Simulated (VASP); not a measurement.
# ScPt3: relaxation of cell and atoms with PBEsol

Crystal: ScPt3.

```
CELL_PARAMETERS angstrom
3.95800 0.00000 0.00000
0.00000 3.95800 0.00000
0.00000 0.00000 3.95800
ATOMIC_POSITIONS crystal
Pt 0.50000 0.50000 0.00000
Pt 0.50000 0.00000 0.50000
Pt 0.00000 0.50000 0.50000
Sc 0.00000 0.00000 0.00000
```

```json
{"Program": "VASP 6.6.1", "Task": "relaxation of cell and atoms", "Functional": "PBEsol", "Potentials or basis": "VASP PAW PBE potentials, release 64 (Pt, Sc_sv)", "Cutoff": "600 eV", "k mesh": "8 × 8 × 8", "Occupations": "fermi-dirac, width 0.05 eV", "Spin": "no spin polarisation", "Dipole correction": "no", "Further INCAR settings": "ALGO = Normal; EDIFF = 1e-06; IBRION = 2; EDIFFG = -0.01; NSW = 80; ISIF = 3"}
```

* Relaxed volume: 15.44 Å³/atom
* Relaxed cell: a = 3.953 Å, b = 3.953 Å, c = 3.953 Å, α = 90.00°, β = 90.00°, γ = 90.00°
* Space group after relaxing (to 0.05 Å): Pm-3m (No. 221)
* Energy gained by relaxing: 0.2 meV/atom
* Ionic steps: 3
* Pressure after relaxing: 0.0 GPa

The path:
```csv
step,energy change (eV),largest force (eV/Å),pressure (GPa),volume (Å³)
1,0.0000,0.0000,-0.93,62.01
2,0.0028,0.0000,2.06,61.20
3,-0.0007,0.0000,0.03,61.75
```

Final structure:
```cif
data_structure
_symmetry_space_group_name_H-M 'P 1'
_symmetry_Int_Tables_number 1
_cell_length_a 3.9526
_cell_length_b 3.9526
_cell_length_c 3.9526
_cell_angle_alpha 90.000
_cell_angle_beta 90.000
_cell_angle_gamma 90.000
_cell_volume 61.75
loop_
_atom_site_label
_atom_site_type_symbol
_atom_site_fract_x
_atom_site_fract_y
_atom_site_fract_z
_atom_site_occupancy
Pt1 Pt 0.50000 0.50000 0.00000 1
Pt2 Pt 0.50000 0.00000 0.50000 1
Pt3 Pt 0.00000 0.50000 0.50000 1
Sc1 Sc 0.00000 0.00000 0.00000 1
```

Levels at points of the mesh, in eV from the Fermi level:
```
           k point  band 19  band 20  band 21  band 22  band 23  band 24
(0.00, 0.00, 0.00)     0.51     0.51     2.43     2.43     2.43     3.42
(0.50, 0.00, 0.00)    -1.94    -0.78     0.51     1.77     1.77     2.78
(0.50, 0.50, 0.00)    -1.65    -1.63    -1.13     1.98     1.98     2.38
(0.50, 0.50, 0.50)     0.07     0.07     0.38     0.38     0.38     2.69
```

Wall time 60 s on 1 thread of AMD EPYC 9R45 96-Core Processor (Zen 5) (shared host), peak memory 0.19 GiB.

Caveat: the PAW data sets were made with another functional, which shifts forces and pressure a little; spin-orbit coupling is left out, which moves the levels of the heavy elements.
